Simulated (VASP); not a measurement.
# Lattice of FeClO across functionals and dispersion corrections, part 2 of 4

Aim: relax FeClO at several levels and hold each cell against experiment. The start is a cell from a database of measured crystal structures.

VASP 6.6.1, plane waves and PAW; the level of theory is named at each step.

Still holding for the runs below: The magnetic state follows from one typed start and may not be the lowest. The k-mesh is coarse for a metal. Oxides and halides of Fe are often magnetic insulators, and a metal at this level, without U or exact exchange, may be an artefact.

So far: The starting structure; Relaxation with PBEsol.

**2. Relaxation with PBEsol (continued)**

Level of this step: PBEsol, spin-polarised from a ferromagnetic start; plane waves and PAW (Fe, Cl, O) (VASP).

Spin moment in the PAW sphere by atom:

```
atom  spin moment in the PAW sphere (μB)
 Fe1                                3.29
 Fe2                                3.29
 Cl3                                0.18
 Cl4                                0.18
  O5                                0.22
  O6                                0.22
```

It ends with a largest force of 0.006 eV/Å and a pressure of 0.04 GPa. The volume lies -3.4 % from that of the database's start, which holds the thermal and zero-point expansion of its experiment. The conventional cell has a = 3.205, b = 3.779 and c = 7.877 Å. The largest moment is 3.29 μB.

**3. Relaxation with LDA**

This step: LDA, spin-polarised from a ferromagnetic start; plane waves and PAW (Fe, Cl, O) (VASP 6.6.1).

LDA, the lowest rung, knows the local density alone.

INCAR reads:

```
SYSTEM = FeClO
PREC = Accurate
ENCUT = 560
EDIFF = 1E-06
NELM = 100
ISMEAR = -1
SIGMA = 0.05
LREAL = .FALSE.
ALGO = Normal
GGA = CA
NBANDS = 34
ISPIN = 2
MAGMOM = 3 3 0 0 0 0
LASPH = .TRUE.
LMAXMIX = 4
LORBIT = 11
LWAVE = .FALSE.
LCHARG = .FALSE.
KPAR = 2
IBRION = 2
NSW = 60
ISIF = 3
EDIFFG = -0.01
```

POSCAR reads:

```
FeClO
1.0
    3.3020000000      0.0000000000      0.0000000000
    0.0000000000      3.7800000000      0.0000000000
    0.0000000000      0.0000000000      7.9170000000
Fe Cl O
2 2 2
Direct
    0.5000000000      0.0000000000      0.1156800000
    0.0000000000      0.5000000000      0.8843200000
    0.0000000000      0.0000000000      0.3300300000
    0.5000000000      0.5000000000      0.6699700000
    0.0000000000      0.0000000000      0.9516800000
    0.5000000000      0.5000000000      0.0483200000
```

KPOINTS reads:

```
Automatic mesh
0
Gamma
7 6 3
0 0 0
```

PAW data sets: Fe, Cl and O (PBE family, release 64).

On the command line:

```console
$ mpirun -np 2 vasp_std
```

Log:

```text
[banner, memory and clock lines left out]
running    2 mpi-ranks, on    1 nodes
 distrk:  each k-point on    1 cores,    2 groups
 distr:  one band on    1 cores,    1 groups

 POSCAR found type information on POSCAR FeClO
 POSCAR found :  3 types and       6 ions
 [... a notice as in an earlier step ...]

 LDA part: xc-table for (Slater(with rela. corr.)+CA(PZ))
 , standard interpolation
 POSCAR, INCAR and KPOINTS ok, starting setup
 FFT: planning ... GRIDC
 FFT: planning ... GRID_SOFT
 FFT: planning ... GRID
 WAVECAR not read
 entering main loop
       N       E                     dE             d eps       ncg     rms          rms(c)
DAV:   1     0.398691664487E+03    0.39869E+03   -0.18720E+04  4352   0.131E+03
DAV:   2     0.975009577552E+01   -0.38894E+03   -0.35790E+03  4464   0.324E+02
DAV:   3    -0.460896232798E+02   -0.55840E+02   -0.52931E+02  5302   0.136E+02
DAV:   4    -0.484250973877E+02   -0.23355E+01   -0.23196E+01  5416   0.308E+01
DAV:   5    -0.485034515313E+02   -0.78354E-01   -0.78248E-01  5782   0.559E+00    0.295E+01
DAV:   6    -0.493783325195E+02   -0.87488E+00   -0.59707E+01  5686   0.101E+02    0.535E+01
DAV:   7    -0.399764431105E+02    0.94019E+01   -0.49416E+01  5706   0.107E+02    0.151E+01
DAV:   8    -0.395705353975E+02    0.40591E+00   -0.58780E+00  6370   0.234E+01    0.929E+00
DAV:   9    -0.395031252138E+02    0.67410E-01   -0.13871E+00  6930   0.244E+01    0.825E+00
DAV:  10    -0.394786623693E+02    0.24463E-01   -0.46527E-01  6524   0.892E+00    0.459E+00
DAV:  11    -0.394041312178E+02    0.74531E-01   -0.18696E-01  6386   0.838E+00    0.774E-01
DAV:  12    -0.394070958694E+02   -0.29647E-02   -0.45993E-02  6040   0.129E+00    0.498E-01
DAV:  13    -0.394064056439E+02    0.69023E-03   -0.10820E-03  6096   0.297E-01    0.357E-01
DAV:  14    -0.394060034738E+02    0.40217E-03   -0.18718E-03  5958   0.504E-01    0.157E-01
DAV:  15    -0.394059970112E+02    0.64626E-05   -0.24393E-04  5872   0.120E-01    0.809E-02
DAV:  16    -0.394059909817E+02    0.60295E-05   -0.77044E-05  5902   0.126E-01    0.604E-02
DAV:  17    -0.394059991159E+02   -0.81342E-05   -0.22894E-05  5686   0.316E-02    0.396E-02
DAV:  18    -0.394060054903E+02   -0.63744E-05   -0.63857E-06  5110   0.302E-02    0.519E-02
DAV:  19    -0.394059985005E+02    0.69898E-05   -0.13423E-05  6306   0.742E-02    0.117E-02
DAV:  20    -0.394059979827E+02    0.51785E-06   -0.41860E-06  4404   0.193E-02
   1 F= -.39405998E+02 E0= -.39364606E+02  d E =-.394060E+02  mag=     7.2983
 curvature:   0.00 expect dE= 0.000E+00 dE for cont linesearch  0.000E+00
 trial: gam= 0.00000 g(F)=  0.729E-01 g(S)=  0.862E+00 ort = 0.000E+00 (trialstep = 0.100E+01)
 search vector abs. value=  0.935E+00
 bond charge predicted
       N       E                     dE             d eps       ncg     rms          rms(c)
DAV:   1    -0.449804237221E+02   -0.55744E+01   -0.12438E+02  5462   0.104E+02    0.217E+01
DAV:   2    -0.407467166572E+02    0.42337E+01   -0.13397E+01  6138   0.365E+01    0.121E+01
DAV:   3    -0.404254607425E+02    0.32126E+00   -0.40548E+00  6594   0.336E+01    0.863E+00
DAV:   4    -0.401594490096E+02    0.26601E+00   -0.17119E+00  5902   0.186E+01    0.600E+00
DAV:   5    -0.401917570567E+02   -0.32308E-01   -0.91655E-02  6274   0.409E+00    0.456E+00
DAV:   6    -0.402568679945E+02   -0.65111E-01   -0.15711E-01  6474   0.485E+00    0.245E+00
DAV:   7    -0.402560280742E+02    0.83992E-03   -0.55686E-02  6228   0.372E+00    0.746E-01
DAV:   8    -0.402552023171E+02    0.82576E-03   -0.70994E-03  6198   0.694E-01    0.396E-01
DAV:   9    -0.402554336765E+02   -0.23136E-03   -0.23549E-03  6766   0.331E-01    0.208E-01
DAV:  10    -0.402554738595E+02   -0.40183E-04   -0.36351E-04  6470   0.167E-01    0.834E-02
DAV:  11    -0.402554360905E+02    0.37769E-04   -0.10897E-04  6388   0.855E-02    0.874E-02
DAV:  12    -0.402554485833E+02   -0.12493E-04   -0.32149E-05  6306   0.471E-02    0.289E-02
DAV:  13    -0.402554490127E+02   -0.42940E-06   -0.31155E-06  3916   0.273E-02
   2 F= -.40255449E+02 E0= -.40226997E+02  d E =-.849451E+00  mag=     1.8680
[... from here on, the cycles between the ionic steps are left out ...]
   3 F= -.40312765E+02 E0= -.40287012E+02  d E =-.906767E+00  mag=     1.8226
   4 F= -.40317451E+02 E0= -.40291209E+02  d E =-.911453E+00  mag=     1.8318
   5 F= -.40311367E+02 E0= -.40286199E+02  d E =0.608350E-02  mag=     1.8561
   6 F= -.40388253E+02 E0= -.40362404E+02  d E =-.708025E-01  mag=     1.8509
   7 F= -.40419885E+02 E0= -.40391226E+02  d E =-.316317E-01  mag=     1.9085
   8 F= -.40426572E+02 E0= -.40398748E+02  d E =-.383185E-01  mag=     1.8879
   9 F= -.40442893E+02 E0= -.40414705E+02  d E =-.163216E-01  mag=     1.9263
  10 F= -.40446712E+02 E0= -.40421605E+02  d E =-.201406E-01  mag=     2.0007
  11 F= -.40453290E+02 E0= -.40426492E+02  d E =-.267181E-01  mag=     1.9805
  12 F= -.40453375E+02 E0= -.40426712E+02  d E =-.268028E-01  mag=     1.9837
  13 F= -.40455017E+02 E0= -.40428971E+02  d E =-.164257E-02  mag=     1.9831
  14 F= -.40455511E+02 E0= -.40429249E+02  d E =-.213607E-02  mag=     1.9832
  15 F= -.40456632E+02 E0= -.40430341E+02  d E =-.112142E-02  mag=     1.9848
  16 F= -.40456643E+02 E0= -.40430355E+02  d E =-.113205E-02  mag=     1.9849
  17 F= -.40457335E+02 E0= -.40431123E+02  d E =-.692200E-03  mag=     1.9841
  18 F= -.40457580E+02 E0= -.40431445E+02  d E =-.937605E-03  mag=     1.9833
  19 F= -.40458096E+02 E0= -.40431950E+02  d E =-.515918E-03  mag=     1.9829
  20 F= -.40459371E+02 E0= -.40433169E+02  d E =-.179076E-02  mag=     1.9817
  21 F= -.40460642E+02 E0= -.40434331E+02  d E =-.306181E-02  mag=     1.9790
  22 F= -.40460681E+02 E0= -.40434371E+02  d E =-.310111E-02  mag=     1.9784
  23 F= -.40460785E+02 E0= -.40434628E+02  d E =-.104025E-03  mag=     1.9753
  24 F= -.40460918E+02 E0= -.40434670E+02  d E =-.236963E-03  mag=     1.9766
  25 F= -.40460917E+02 E0= -.40434692E+02  d E =-.235610E-03  mag=     1.9765
  26 F= -.40460918E+02 E0= -.40434695E+02  d E =-.236863E-03  mag=     1.9765
  27 F= -.40460903E+02 E0= -.40434623E+02  d E =0.153326E-04  mag=     1.9780
  28 F= -.40460927E+02 E0= -.40434677E+02  d E =-.823563E-05  mag=     1.9771
 curvature:  -0.21 expect dE=-0.649E-05 dE for cont linesearch -0.410E-07
 trial: gam= 0.30481 g(F)=  0.180E-04 g(S)=  0.129E-04 ort = 0.415E-05 (trialstep = 0.791E+00)
 search vector abs. value=  0.417E-04
 bond charge predicted
       N       E                     dE             d eps       ncg     rms          rms(c)
DAV:   1    -0.404609426867E+02   -0.15671E-04   -0.55890E-03  4360   0.417E-01    0.314E-02
DAV:   2    -0.404609469698E+02   -0.42831E-05   -0.13347E-04  5964   0.937E-02    0.183E-02
DAV:   3    -0.404609455050E+02    0.14648E-05   -0.10908E-05  6176   0.605E-02    0.154E-02
DAV:   4    -0.404609437501E+02    0.17549E-05   -0.37088E-06  4140   0.349E-02    0.595E-03
DAV:   5    -0.404609437058E+02    0.44307E-07   -0.16780E-06  2616   0.982E-03
  29 F= -.40460944E+02 E0= -.40434708E+02  d E =-.171967E-04  mag=     1.9778
 trial-energy change:   -0.000017  1 .order   -0.000018   -0.000025   -0.000010
 step:   1.2710(harm=  1.2710)  dis= 0.00095  next Energy=   -40.460947 (dE=-0.205E-04)
 reached required accuracy - stopping structural energy minimisation
```

Run time: 14 min. Hardware: 2 MPI ranks of Intel Xeon 6975P-C (Granite Rapids), shared host; peak memory 0.64 GiB.

Parts of OUTCAR (step 3):

```text
 Found     32 irreducible k-points:

   NELECT =      42.0000    total number of electrons

 E-fermi :   4.1158

 spin component 1
 k-point     1 :       0.0000    0.0000    0.0000
  band No.  band energies     occupation
    ...
     18       2.6970      1.00000
     19       2.8240      1.00000
     20       2.9819      1.00000
     21       3.7744      0.99892
     22       3.9394      0.97151
     23       4.5154      0.00034
     24       4.9010      0.00000
     25       5.4452      0.00000
     26       5.4592      0.00000
     27       9.7447      0.00000
    ...

 k-point     2 :       0.1429    0.0000    0.0000
  band No.  band energies     occupation
    ...
     18       2.8526      1.00000
     19       3.1114      1.00000
     20       3.2658      1.00000
     21       3.7076      0.99972
     22       3.8556      0.99454
     23       4.4394      0.00155
     24       4.7754      0.00000
     25       5.1299      0.00000
     26       5.3152      0.00000
     27      10.2752      0.00000
    ...

 k-point     3 :       0.2857    0.0000    0.0000
  band No.  band energies     occupation
    ...
     18       2.9398      1.00000
     19       3.3041      1.00000
     20       3.3540      1.00000
     21       3.5413      0.99999
     22       3.6139      0.99996
     23       4.3502      0.00913
     24       4.5746      0.00010
     25       4.7981      0.00000
     26       5.4467      0.00000
     27      11.2407      0.00000
    ...

 k-point     4 :       0.4286    0.0000    0.0000
  band No.  band energies     occupation
    ...
     18       3.0312      1.00000
     19       3.1542      1.00000
     20       3.1608      1.00000
     21       3.3269      1.00000
     22       3.3616      1.00000
     23       4.4573      0.00108
     24       4.5363      0.00022
     25       4.9951      0.00000
     26       5.4284      0.00000
     27      11.5374      0.00000
    ...

  Total       -0.0289118      0.0049930     -0.0189603      0.0000000      0.0000000      0.0000000
  in kB       -0.5810753      0.1003495     -0.3810679      0.0000000      0.0000000      0.0000000
  external PRESSURE =      -0.2872646 kB  Pullay stress =       0.0000000 kB

  energy-cutoff  :      560.00
  volume of cell :       79.72
      direct lattice vectors                 reciprocal lattice vectors
     3.072991035  0.000000000  0.000000000     0.325415853  0.000000000  0.000000000
     0.000000000  3.651443367  0.000000000     0.000000000  0.273864305  0.000000000
     0.000000000  0.000000000  7.104389266     0.000000000  0.000000000  0.140758053

 POSITION                                       TOTAL-FORCE (eV/Angst)
 -----------------------------------------------------------------------------------
      1.53650      0.00000      0.79930         0.000000      0.000000     -0.000188
      0.00000      1.82572      6.30509         0.000000      0.000000      0.000188
      0.00000      0.00000      2.33579         0.000000      0.000000     -0.003638
      1.53650      1.82572      4.76859         0.000000      0.000000      0.003638
      0.00000      0.00000      6.67663         0.000000      0.000000     -0.006673
      1.53650      1.82572      0.42776         0.000000      0.000000      0.006673
 -----------------------------------------------------------------------------------
    total drift:                                0.000000      0.000000      0.000000

  FREE ENERGIE OF THE ION-ELECTRON SYSTEM (eV)
  ---------------------------------------------------
  free  energy   TOTEN  =       -40.4609437058 eV

  energy  without entropy=      -40.4084720243  energy(sigma->0) =      -40.43470787

 total charge
# of ion       s       p       d       tot
------------------------------------------
    1        0.432   0.673   6.392   7.497
    2        0.432   0.673   6.392   7.497
    3        1.592   3.457   0.000   5.049
    4        1.592   3.457   0.000   5.049
    5        1.546   3.439   0.000   4.985
    6        1.546   3.439   0.000   4.985
--------------------------------------------------
tot          7.140  15.139  12.783  35.062

 magnetization (x)
# of ion       s       p       d       tot
------------------------------------------
    1        0.008   0.011   0.875   0.894
    2        0.008   0.011   0.875   0.894
    3        0.001   0.035   0.000   0.035
    4        0.001   0.035   0.000   0.035
    5        0.001   0.027   0.000   0.028
    6        0.001   0.027   0.000   0.028
--------------------------------------------------
tot          0.019   0.145   1.750   1.913

[... 9 parts as in an earlier step ...]

[... 9 further parts left out ...]
```

CONTCAR:

```
FeClO
   1.00000000000000
     3.0729910354561154    0.0000000000000000    0.0000000000000000
     0.0000000000000000    3.6514433672128366    0.0000000000000000
     0.0000000000000000    0.0000000000000000    7.1043892658066943
  Fe              Cl              O
     2     2     2
Direct
     0.5000000000000000    0.0000000000000000    0.1125077126725996
     0.0000000000000000    0.5000000000000000    0.8874922873274003
     0.0000000000000000    0.0000000000000000    0.3287819011314539
     0.5000000000000000    0.5000000000000000    0.6712180988685457
     0.0000000000000000    0.0000000000000000    0.9397893203468629
     0.5000000000000000    0.5000000000000000    0.0602106796531370
```

The bonds form layers, held to each other by dispersion, which LDA lacks; its overbinding stands in for it by accident. The PAW data sets were made with PBE, though LDA sets exist; this is a small mismatch. After so large a change of volume the plane waves of the start cell no longer fit, so the final stress carries a basis-set error.

Step by step (22 of 29):

```
step  energy less that of the first step (eV)  largest force (eV/Å)  pressure (GPa)  volume (Å³)
   1                                   0.0000                0.7346           -9.65        98.82
   2                                  -0.8495                0.9207           -5.87        85.30
   4                                  -0.9115                0.5781           -0.25        82.26
   5                                  -0.9054                0.9453            8.10        78.67
   6                                  -0.9823                0.4284            3.36        80.46
   8                                  -1.0206                0.3262           -0.76        82.24
   9                                  -1.0369                0.2091           -0.69        82.07
  10                                  -1.0407                0.3753           -0.65        81.59
  12                                  -1.0474                0.1377           -0.63        81.80
  13                                  -1.0490                0.1360            0.66        81.02
  14                                  -1.0495                0.0759            0.21        81.27
  16                                  -1.0506                0.0616           -0.22        81.26
  17                                  -1.0513                0.0498            0.00        81.01
  18                                  -1.0516                0.0430            0.16        80.79
  20                                  -1.0534                0.0312           -0.04        80.51
  21                                  -1.0546                0.0183           -0.31        80.08
  22                                  -1.0547                0.0237           -0.34        80.00
  24                                  -1.0549                0.0153           -0.03        79.72
  25                                  -1.0549                0.0166            0.02        79.70
  26                                  -1.0549                0.0162            0.08        79.71
  28                                  -1.0549                0.0105           -0.04        79.73
  29                                  -1.0549                0.0067           -0.03        79.72
```

| conventional cell, symmetrised | before | after | change |
| --- | --- | --- | --- |
| a (Å) | 3.302 | 3.073 | -6.9 % |
| b (Å) | 3.780 | 3.651 | -3.4 % |
| c (Å) | 7.917 | 7.104 | -10.3 % |
| volume (Å³/atom) | 16.47 | 13.29 | -19.3 % |

The atoms that moved most (Å, as changes of fractional coordinates times the final cell):

| atom | dx | dy | dz | length |
| --- | --- | --- | --- | --- |
| O6 | 0.000 | 0.000 | 0.084 | 0.084 |
| O5 | 0.000 | 0.000 | -0.084 | 0.084 |
| Fe1 | 0.000 | 0.000 | -0.023 | 0.023 |
| Fe2 | 0.000 | 0.000 | 0.023 | 0.023 |
| Cl4 | 0.000 | 0.000 | 0.009 | 0.009 |
| Cl3 | 0.000 | 0.000 | -0.009 | 0.009 |

Final coordinates:

```cif
data_structure
_symmetry_space_group_name_H-M 'P 1'
_symmetry_Int_Tables_number 1
_cell_length_a 3.0730
_cell_length_b 3.6514
_cell_length_c 7.1044
_cell_angle_alpha 90.000
_cell_angle_beta 90.000
_cell_angle_gamma 90.000
_cell_volume 79.72
loop_
_atom_site_label
_atom_site_type_symbol
_atom_site_fract_x
_atom_site_fract_y
_atom_site_fract_z
_atom_site_occupancy
Fe1 Fe 0.50000 0.00000 0.11251 1
Fe2 Fe 0.00000 0.50000 0.88749 1
Cl3 Cl 0.00000 0.00000 0.32878 1
Cl4 Cl 0.50000 0.50000 0.67122 1
O5 O 0.00000 0.00000 0.93979 1
O6 O 0.50000 0.50000 0.06021 1
```

This step gave:

```yaml
free_energy_toten: -40.46 eV
energy_at_zero_smearing: -40.43 eV
fermi_energy: 4.116 eV
pressure: -0.02873 GPa
moment_of_the_cell_from_the_last_line_of_the_log: 1.978 μB
scf_cycles_over_all_ionic_steps: 236
```

Spin moment in the PAW sphere by atom:

```
atom  spin moment in the PAW sphere (μB)
 Fe1                               0.894
 Fe2                               0.894
 Cl3                               0.035
 Cl4                               0.035
  O5                               0.028
  O6                               0.028
```

It ends at 13.29 Å³/atom, -19.3 % from the start, with -0.03 GPa left. The conventional cell has a = 3.073, b = 3.651 and c = 7.104 Å. The largest moment is 0.89 μB. That is far more than a functional's usual error.

(Continued in part 3 of 4.)

[Lines on the potential files, build, host, timing and source positions are cut from VASP's logs without a mark.]

[Logs are printed without paths, hosts, clocks, repeated set-up lines and the standing remarks that a program may print on its own settings, such as how far it seeks lower states.]

[Hosts, paths, dates, database ids (printed as entryN), source tags and the programs' standing remarks are cut or masked in the printed files.]

[A measured line is paired with the nearest computed mode of its activity, which favours agreement.]

[In band tables of VASP the shares of atoms and orbitals are scaled to a sum of 1 inside the atoms' spheres.]
